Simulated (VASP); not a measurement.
# TlIO3 (R3m) in VASP: notebook

The runs below take TlIO3 through single point, relaxation of cell and atoms, with PBEsol.

Program: VASP 6.6.1. These are calculated values, not measurements. Logs are shortened: lines on timing, memory, paths and dates and some standing lists are left out, and cuts for length are marked.

## (1) The cell of the first run

Symmetry: R3m, No. 160, trigonal system. The conventional cell has a = 6.218 Å, b = 6.218 Å, c = 7.932 Å, α = 90.00°, β = 90.00°, γ = 120.00°. Within 2.4 Å of I (site symmetry 3m) lie 3 O at 1.84 Å. O (site symmetry m) has 1 I at 1.84 Å within 2.4 Å. Tl (site symmetry 3m) has 12 O at 2.89 to 3.56 Å and 8 I at 3.80 to 4.03 Å within 4.1 Å.

## (2) Single point, PBEsol

File INCAR:

```
SYSTEM = TlIO3
PREC = Accurate
ENCUT = 520
EDIFF = 1E-6
ISMEAR = 0
SIGMA = 0.05
LREAL = .FALSE.
LASPH = .TRUE.
NELM = 100
ALGO = Normal
ISIF = 2
LWAVE = .FALSE.
LCHARG = .TRUE.
GGA = PS
LELF = .TRUE.
LVHAR = .TRUE.
NBANDS = 27
```

File KPOINTS:

```
regular mesh
0
G
  6 6 6
  0 0 0
```

File POSCAR:

```
TlIO3
1.0
    3.1090410089      1.7950056634      2.6440912372
   -3.1090410089      1.7950056634      2.6440912372
    0.0000000000     -3.5900113269      2.6440912372
I O Tl
1 3 1
Direct
    0.5004969794      0.5004969794      0.5004969794
    0.9106597291      0.4587228820      0.4587228820
    0.4587228820      0.9106597291      0.4587228820
    0.4587228820      0.4587228820      0.9106597291
    0.0090975375      0.0090975375      0.0090975375
```

Potentials or basis: VASP PAW PBE potentials, release 64 (I, O, Tl_d).

On the command line:

```bash
> cat potpaw_PBE.64/I/POTCAR potpaw_PBE.64/O/POTCAR potpaw_PBE.64/Tl_d/POTCAR > POTCAR
> mpirun -np 1 vasp_std > vasp.out
```

OUTCAR:

```text
SYSTEM = TlIO3
   PREC = Accurate
   ENCUT = 520
   EDIFF = 1E-6
   ISMEAR = 0
   LREAL = .FALSE.
   LASPH = .TRUE.
   NELM = 100
   ISIF = 2
   GGA = PS

 ion  position               nearest neighbor table
   1  0.500  0.500  0.500-   2 1.84   3 1.84   4 1.84   3 2.65   2 2.65   4 2.65   5 3.80   5 3.80
                             5 3.80   5 3.85   5 3.85   5 3.85
   2  0.911  0.459  0.459-   1 1.84   1 2.65   5 2.89
   3  0.459  0.911  0.459-   1 1.84   1 2.65   5 2.89
   4  0.459  0.459  0.911-   1 1.84   1 2.65   5 2.89
   5  0.009  0.009  0.009-   4 2.89   3 2.89   2 2.89   1 3.80   1 3.80   1 3.80   1 3.85   1 3.85
                             1 3.85

  LATTYP: Found a trigonal (rhomboedric) cell.
 ALAT       =     4.4586320545
 COS(alpha) =     0.0275223504

  Lattice vectors:

 A1 = (   3.1090410089,   1.7950056634,   2.6440912372)
 A2 = (  -3.1090410089,   1.7950056634,   2.6440912372)
 A3 = (   0.0000000000,  -3.5900113269,   2.6440912372)

Analysis of symmetry for initial positions (statically):
=====================================================================
 Subroutine PRICEL returns:
 Original cell was already a primitive cell.

 Routine SETGRP: Setting up the symmetry group for a
 trigonal (rhombohedral) supercell.

 Subroutine GETGRP returns: Found  6 space group operations
 (whereof  6 operations were pure point group operations)
 out of a pool of 12 trial point group operations.

The static configuration has the point symmetry C_3v.

Analysis of symmetry for dynamics (positions and initial velocities):
=====================================================================
 Subroutine PRICEL returns:
 Original cell was already a primitive cell.

 Routine SETGRP: Setting up the symmetry group for a
 trigonal (rhombohedral) supercell.

 Subroutine GETGRP returns: Found  6 space group operations
 (whereof  6 operations were pure point group operations)
 out of a pool of 12 trial point group operations.

The dynamic configuration has the point symmetry C_3v.

 Subroutine INISYM returns: Found  6 space group operations
 (whereof  6 operations are pure point group operations),
 and found     1 'primitive' translations

----------------------------------------------------------------------------------------

                                     Primitive cell

  volume of cell :      88.5360

  direct lattice vectors                    reciprocal lattice vectors
     3.109041009  1.795005663  2.644091237     0.160821295  0.092850218  0.126067258
    -3.109041009  1.795005663  2.644091237    -0.160821295  0.092850218  0.126067258
     0.000000000 -3.590011327  2.644091237     0.000000000 -0.185700435  0.126067258

  length of vectors
     4.458632054  4.458632054  4.458632055     0.224449561  0.224449561  0.224449561

  position of ions in fractional coordinates (direct lattice)
     0.500496979  0.500496979  0.500496979
     0.910659729  0.458722882  0.458722882
     0.458722882  0.910659729  0.458722882
     0.458722882  0.458722882  0.910659729
     0.009097537  0.009097537  0.009097537

  ion indices of the primitive-cell ions
   primitive index   ion index
                 1           1
                 2           2
                 3           3
                 4           4
                 5           5

----------------------------------------------------------------------------------------

 KPOINTS: regular mesh

Automatic generation of k-mesh.
 Grid dimensions read from file:
 generate k-points for:    6    6    6

 Generating k-lattice:

  Cartesian coordinates                     Fractional coordinates (reciprocal lattice)
     0.026803549  0.015475036  0.021011210     0.166666667 -0.000000000 -0.000000000
    -0.026803549  0.015475036  0.021011210    -0.000000000  0.166666667 -0.000000000
     0.000000000 -0.030950073  0.021011210     0.000000000  0.000000000  0.166666667

  Length of vectors
     0.037408260  0.037408260  0.037408260

  Shift w.r.t. Gamma in fractional coordinates (k-lattice)
     0.000000000  0.000000000  0.000000000

 Subroutine IBZKPT returns following result:
 ===========================================

 Found     32 irreducible k-points:

 Following reciprocal coordinates:
            Coordinates               Weight
  0.000000  0.000000  0.000000      1.000000
  0.166667  0.000000  0.000000      6.000000
  0.333333  0.000000  0.000000      6.000000
  0.500000 -0.000000 -0.000000      3.000000
  0.166667  0.166667 -0.000000      6.000000
  0.333333  0.166667 -0.000000     12.000000
[... 16 lines left out ...]
  0.500000  0.500000  0.166667      6.000000
 -0.333333  0.500000  0.166667     12.000000
 [... further k-points ...]
   k-points           NKPTS =     32   k-points in BZ     NKDIM =     32   number of bands    NBANDS=     27
   number of dos      NEDOS =    301   number of ions     NIONS =      5
   total plane-waves  NPLWV =  46656
   dimension x,y,z NGX =    36 NGY =   36 NGZ =   36
   dimension x,y,z NGXF=    72 NGYF=   72 NGZF=   72
   ions per type =               1   3   1
   NGX,Y,Z   is equivalent  to a cutoff of  13.42, 13.42, 13.42 a.u.
   NGXF,Y,Z  is equivalent  to a cutoff of  26.85, 26.85, 26.85 a.u.
 SYSTEM =  TlIO3
   PREC   = accura    normal or accurate (medium, high low for compatibility)
   ISTART =      0    job   : 0-new  1-cont  2-samecut
   ICHARG =      2    charge: 1-file 2-atom 10-const
   ISPIN  =      1    spin polarized calculation?
   LNONCOLLINEAR =      F non collinear calculations
   LSORBIT =      F    spin-orbit coupling
   LASPH  =      T    aspherical Exc in radial PAW
   ENCUT  =  520.0 eV  38.22 Ry    6.18 a.u.   8.29  8.29  8.29*2*pi/ulx,y,z
   NELM   =    100;   NELMIN=  2; NELMDL= -5     # of ELM steps
   EDIFF  = 0.1E-05   stopping-criterion for ELM
   LREAL  =      F    real-space projection
   EDIFFG = 0.1E-04   stopping-criterion for IOM
   NSW    =      0    number of steps for IOM
   IBRION =     -1    ionic relax: 0-MD 1-quasi-New 2-CG
   NFREE  =      0    steps in history (QN), initial steepest desc. (CG)
   ISIF   =      2    stress and relaxation
   ISYM   =      2    0-nonsym 1-usesym 2-fastsym
   POTIM  = 0.5000    time-step for ionic-motion
   TEBEG  =    0.0;   TEEND  =   0.0 temperature during run
   PSTRESS=    0.0 pullay stress
   NELECT =      38.0000    total number of electrons
   NUPDOWN=      -1.0000    fix difference up-down
   EMIN   =  10.00;   EMAX   =-10.00  energy-range for DOS
   EFERMI =   0.00;   METHOD = LEGACY
   ISMEAR =     0;   SIGMA  =   0.05  broadening in eV -4-tet -1-fermi 0-gaus
   EFERMI_NEDOS =   21; number of points for ismear=-14 and -15
   IALGO  =     38    algorithm
   IMIX   =      4    mixing-type and parameters
     AMIX     =   0.40;   BMIX     =  1.00
     AMIX_MAG =   1.60;   BMIX_MAG =  1.00
  volume/ion in A,a.u.               =      17.71       119.49
  Fermi-wavevector in a.u.,A,eV,Ry     =   1.234893  2.333610 20.748355  1.524961
  Thomas-Fermi vector in A             =   2.369565
   LORBIT       =      0    0 simple, 1 ext, 2 COOP (PROOUT), +10 PAW based schemes
   GGA     = PS    functional components
   LHFCALC =     F    Hartree Fock is set to
   AEXX    =    0.0000 exact exchange contribution
   IVDW    =     0    specifies the selected vdW correction
   LEPSILON=     F    determine dielectric tensor
   LRPA    =     F    only Hartree local field effects (RPA)
 non-spin polarized calculation
 Gauss-broadening in eV      SIGMA  =   0.05
  energy-cutoff  :      520.00
  volume of cell :       88.54
 maximum number of plane-waves:      2407
 NGX is ok and might be reduce to    36
   NGX = 17   NGY = 17   NGZ = 17

 number of electron      37.9999991 magnetization

 Free energy of the ion-electron system (eV)
  ---------------------------------------------------
  ext. energy  EPLUGINS =         0.00000000
  ---------------------------------------------------
  free energy    TOTEN  =       -22.86054722 eV

  energy without entropy =      -22.86054722  energy(sigma->0) =      -22.86054722

 E-fermi :   3.7028     XC(G=0):  -9.9514

 val. band max:        3.4119666921   @ k =   0.5000   0.5000   0.5000
 cond. band min:       5.7241224498   @ k =   0.5000   0.5000   0.5000
 fundamental gap:      2.3121557577
 Fermi energy:         3.7027794151

 k-point     1 :       0.0000    0.0000    0.0000
  band No.  band energies     occupation
      1     -16.7927      2.00000
      2     -13.7229      2.00000
      3     -13.7229      2.00000
      4      -6.0502      2.00000
      5      -5.6124      2.00000
      6      -5.6124      2.00000
[... 19 lines left out ...]
     26      13.2255      0.00000
     27      13.2255      0.00000

 k-point     2 :       0.1667    0.0000    0.0000
  band No.  band energies     occupation
      1     -16.7437      2.00000
      2     -13.7987      2.00000
      3     -13.7212      2.00000
      4      -6.3550      2.00000
      5      -5.6184      2.00000
      6      -5.5915      2.00000
[... 19 lines left out ...]
     26      13.2311      0.00000
     27      13.4160      0.00000

 k-point     3 :       0.3333    0.0000    0.0000
  band No.  band energies     occupation
      1     -16.6374      2.00000
      2     -13.9598      2.00000
      3     -13.7176      2.00000
      4      -6.7805      2.00000
      5      -5.6225      2.00000
      6      -5.6094      2.00000
[... 19 lines left out ...]
     26      13.4460      0.00000
     27      13.6652      0.00000

 k-point     4 :       0.5000   -0.0000   -0.0000
  band No.  band energies     occupation
      1     -16.5792      2.00000
      2     -14.0461      2.00000
      3     -13.7158      2.00000
      4      -6.9446      2.00000
      5      -5.6224      2.00000
      6      -5.6189      2.00000
[... 19 lines left out ...]
     26      13.5381      0.00000
     27      14.0060      0.00000

 k-point     5 :       0.1667    0.1667   -0.0000
  band No.  band energies     occupation
      1     -16.6974      2.00000
      2     -13.8188      2.00000
      3     -13.7634      2.00000
      4      -6.6717      2.00000
      5      -5.6093      2.00000
      6      -5.5887      2.00000
[... 19 lines left out ...]
     26      13.5585      0.00000
     27      13.9179      0.00000

 k-point     6 :       0.3333    0.1667   -0.0000
  band No.  band energies     occupation
      1     -16.5928      2.00000
      2     -13.9582      2.00000
      3     -13.7716      2.00000
      4      -7.0875      2.00000
      5      -5.6148      2.00000
      6      -5.6026      2.00000
[... 444 lines left out ...]
      1     -16.4397      2.00000
      2     -14.0223      2.00000
      3     -13.8940      2.00000
      4      -7.7669      2.00000
      5      -5.6058      2.00000
      6      -5.5822      2.00000
[... 19 lines left out ...]
     26      14.4137      0.00000
     27      14.9632      0.00000

 k-point    22 :      -0.1667    0.3333    0.1667
  band No.  band energies     occupation
      1     -16.5415      2.00000
      2     -13.9691      2.00000
      3     -13.8278      2.00000
      4      -7.3290      2.00000
      5      -5.6166      2.00000
      6      -5.5944      2.00000
[... 19 lines left out ...]
     26      14.0086      0.00000
     27      14.5302      0.00000

 k-point    23 :       0.5000    0.5000    0.1667
  band No.  band energies     occupation
      1     -16.3333      2.00000
      2     -14.0837      2.00000
      3     -13.9502      2.00000
      4      -8.1381      2.00000
      5      -5.5878      2.00000
      6      -5.5875      2.00000
[... 19 lines left out ...]
     26      14.7107      0.00000
     27      15.1812      0.00000

 k-point    24 :      -0.3333    0.5000    0.1667
  band No.  band energies     occupation
      1     -16.3852      2.00000
      2     -14.0595      2.00000
      3     -13.9205      2.00000
      4      -7.9429      2.00000
      5      -5.6100      2.00000
      6      -5.5819      2.00000
[... 19 lines left out ...]
     26      14.4697      0.00000
     27      15.2446      0.00000

 [... further k-points ...]

------------------------ aborting loop because EDIFF is reached ----------------------------------------

  FORCE on cell =-STRESS in cart. coord.  units (eV):
  Direction    XX          YY          ZZ          XY          YZ          ZX
  --------------------------------------------------------------------------------------
  -------------------------------------------------------------------------------------
  Total       -0.1032741     -0.1032741     -0.0821545     -0.0000000      0.0000000     -0.0000000
  in kB       -1.8688830     -1.8688830     -1.4866960     -0.0000000      0.0000000     -0.0000000
  external PRESSURE =      -1.7414873 kB  Pullay stress =       0.0000000 kB

 VOLUME and BASIS-vectors are now :
 -----------------------------------------------------------------------------
  energy-cutoff  :      520.00
  volume of cell :       88.54
      direct lattice vectors                 reciprocal lattice vectors
     3.109041009  1.795005663  2.644091237     0.160821295  0.092850218  0.126067258
    -3.109041009  1.795005663  2.644091237    -0.160821295  0.092850218  0.126067258
     0.000000000 -3.590011327  2.644091237     0.000000000 -0.185700435  0.126067258

 POSITION                                       TOTAL-FORCE (eV/Angst)
 -----------------------------------------------------------------------------------
      0.00000     -0.00000      3.97008         0.000000      0.000000     -0.086571
      1.40509      0.81123      4.83368         0.009265      0.005349      0.030057
     -1.40509      0.81123      4.83368        -0.009265      0.005349      0.030057
      0.00000     -1.62246      4.83368         0.000000     -0.010699      0.030057
      0.00000     -0.00000      0.07216         0.000000      0.000000     -0.003598
 -----------------------------------------------------------------------------------
    total drift:                                0.000000     -0.000000      0.000120

  FREE ENERGIE OF THE ION-ELECTRON SYSTEM (eV)
  ---------------------------------------------------
  free  energy   TOTEN  =       -22.8605472226 eV

  energy  without entropy=      -22.8605472226  energy(sigma->0) =      -22.86054722
```

Run time: 62 s. Hardware: 1 thread of Intel Xeon Platinum 8259CL at 2.50GHz (Skylake/Cascade Lake), shared host; peak memory 0.25 GiB.

Results:

* Free energy: -22.8605 eV
* Pressure: -0.2 GPa
* Largest force: 0.087 eV/Å
* Band gap on the k mesh: 2.31 eV

Forces on the atoms (eV/Å):
```
I    0.000  0.000 -0.087
O    0.009  0.005  0.030
O   -0.009  0.005  0.030
O    0.000 -0.011  0.030
Tl   0.000  0.000 -0.004
```

Levels at points of the mesh, in eV from the valence-band top:
```tsv
k point	band 17	band 18	band 19	band 20	band 21	band 22
(0.00, 0.00, 0.00)	-1.60	-1.60	-1.26	6.38	6.62	6.62
(0.50, 0.00, 0.00)	-1.27	-1.27	-0.24	3.84	4.03	6.20
(0.50, 0.50, 0.00)	-0.84	-0.83	-0.28	3.09	3.66	5.48
(0.50, 0.50, 0.50)	-1.04	-0.73	0.00	2.31	2.31	3.31
```

Caveat: the PAW data sets were made with another functional, which shifts forces and pressure a little; spin-orbit coupling is left out, which moves the levels of the heavy elements. A k mesh can miss the band edges.

## (3) Relaxation of cell and atoms, PBEsol

This run uses another cell than the first one, of 18.26 Å³/atom.

File INCAR:

```
SYSTEM = TlIO3
PREC = Accurate
ENCUT = 600
EDIFF = 1E-6
ISMEAR = 0
SIGMA = 0.05
LREAL = .False.
LASPH = .True.
NELM = 100
ALGO = Normal
ISIF = 3
LWAVE = .False.
LCHARG = .False.
GGA = PS
IBRION = 2
NSW = 80
EDIFFG = -0.01
```

File KPOINTS:

```
regular mesh
0
Gamma
  6 6 6
  0 0 0
```

File POSCAR:

```
TlIO3
1.0
    3.1507925805      1.8191109445      2.6554335853
   -3.1507925805      1.8191109445      2.6554335853
    0.0000000000     -3.6382218890      2.6554335853
I O Tl
1 3 1
Direct
    0.5018673300      0.5018673300      0.5018673300
    0.9032876500      0.4618970900      0.4618970900
    0.4618970900      0.9032876500      0.4618970900
    0.4618970900      0.4618970900      0.9032876500
    0.0087508500      0.0087508500      0.0087508500
```

Potentials or basis: VASP PAW PBE potentials, release 64 (I, O, Tl_d).

On the command line:

```bash
> cat potpaw_PBE.64/I/POTCAR potpaw_PBE.64/O/POTCAR potpaw_PBE.64/Tl_d/POTCAR > POTCAR
> mpirun -np 1 vasp_std > vasp.out
```

Wall time 9.4 min (1 thread of Intel Xeon Platinum 8259CL at 2.50GHz (Skylake/Cascade Lake), shared host); peak memory 0.27 GiB.

The run converged. Its results:

```yaml
Free_energy: -22.8728 eV
Relaxed_volume: 17.50 Å³/atom
Relaxed_cell: a = 4.441 Å, b = 4.441 Å, c = 4.441 Å, α = 88.60°, β = 88.60°, γ = 88.60°
Space_group_after_relaxing_to_0.1_Å: R3m (No. 160)
Energy_gained_by_relaxing: 6.5 meV/atom
Ionic_steps: 20
Pressure_after_relaxing: 0.0 GPa
Largest_force_after_relaxing: 0.007 eV/Å
Band_gap_on_the_k_mesh: 2.28 eV
```

Forces on the atoms (eV/Å):
```
I    0.000  0.000 -0.005
O   -0.003 -0.002  0.004
O    0.003 -0.002  0.004
O    0.000  0.004  0.004
Tl   0.000  0.000 -0.007
```

The path:
```tsv
step	energy change (eV)	largest force (eV/Å)	pressure (GPa)	volume (Å³)
1	0.0000	0.7229	0.44	91.32
2	0.0286	1.3198	-4.11	91.99
3	-0.0116	0.0979	-1.23	91.55
4	-0.0230	0.0755	-0.76	90.07
5	-0.0301	0.0542	-0.17	88.43
6	-0.0311	0.0470	0.12	87.64
7	-0.0312	0.1385	-0.28	87.66
8	-0.0313	0.0793	-0.12	87.65
9	-0.0316	0.0604	-0.10	87.58
10	-0.0320	0.0285	-0.01	87.37
11	-0.0320	0.0282	0.03	87.33
12	-0.0322	0.0220	0.07	87.32
13	-0.0323	0.0204	0.08	87.32
14	-0.0323	0.0246	0.11	87.31
15	-0.0323	0.0350	0.17	87.30
16	-0.0323	0.0287	0.13	87.31
17	-0.0323	0.0568	-0.09	87.43
18	-0.0324	0.0160	0.02	87.37
19	-0.0324	0.0114	0.01	87.40
20	-0.0324	0.0072	-0.02	87.49
```

Final structure:
```xyz
5
Lattice="3.1013 1.7905 2.6259 -3.1013 1.7905 2.6259 0.0000 -3.5811 2.6259" Properties=species:S:1:pos:R:3 pbc="T T T"
I     0.0000    0.0000    3.9371
O     1.4027    0.8098    4.8087
O    -1.4027    0.8098    4.8087
O     0.0000   -1.6197    4.8087
Tl    0.0000    0.0000    0.0526
```

Levels at points of the mesh, in eV from the valence-band top:
| k point | band 16 | band 17 | band 18 | band 19 | band 20 | band 21 | band 22 | band 23 |
| --- | --- | --- | --- | --- | --- | --- | --- | --- |
| (0.00, 0.00, 0.00) | -1.62 | -1.59 | -1.59 | -1.27 | 6.49 | 6.68 | 6.68 | 7.00 |
| (0.50, 0.00, 0.00) | -1.44 | -1.28 | -1.27 | -0.21 | 3.86 | 4.03 | 6.25 | 6.51 |
| (0.50, 0.50, 0.00) | -1.65 | -0.82 | -0.81 | -0.25 | 3.07 | 3.67 | 5.50 | 5.55 |
| (0.50, 0.50, 0.50) | -1.03 | -1.03 | -0.71 | 0.00 | 2.28 | 2.28 | 3.37 | 6.27 |

Caveat: the PAW data sets were made with another functional, which shifts forces and pressure a little; spin-orbit coupling is left out, which moves the levels of the heavy elements.
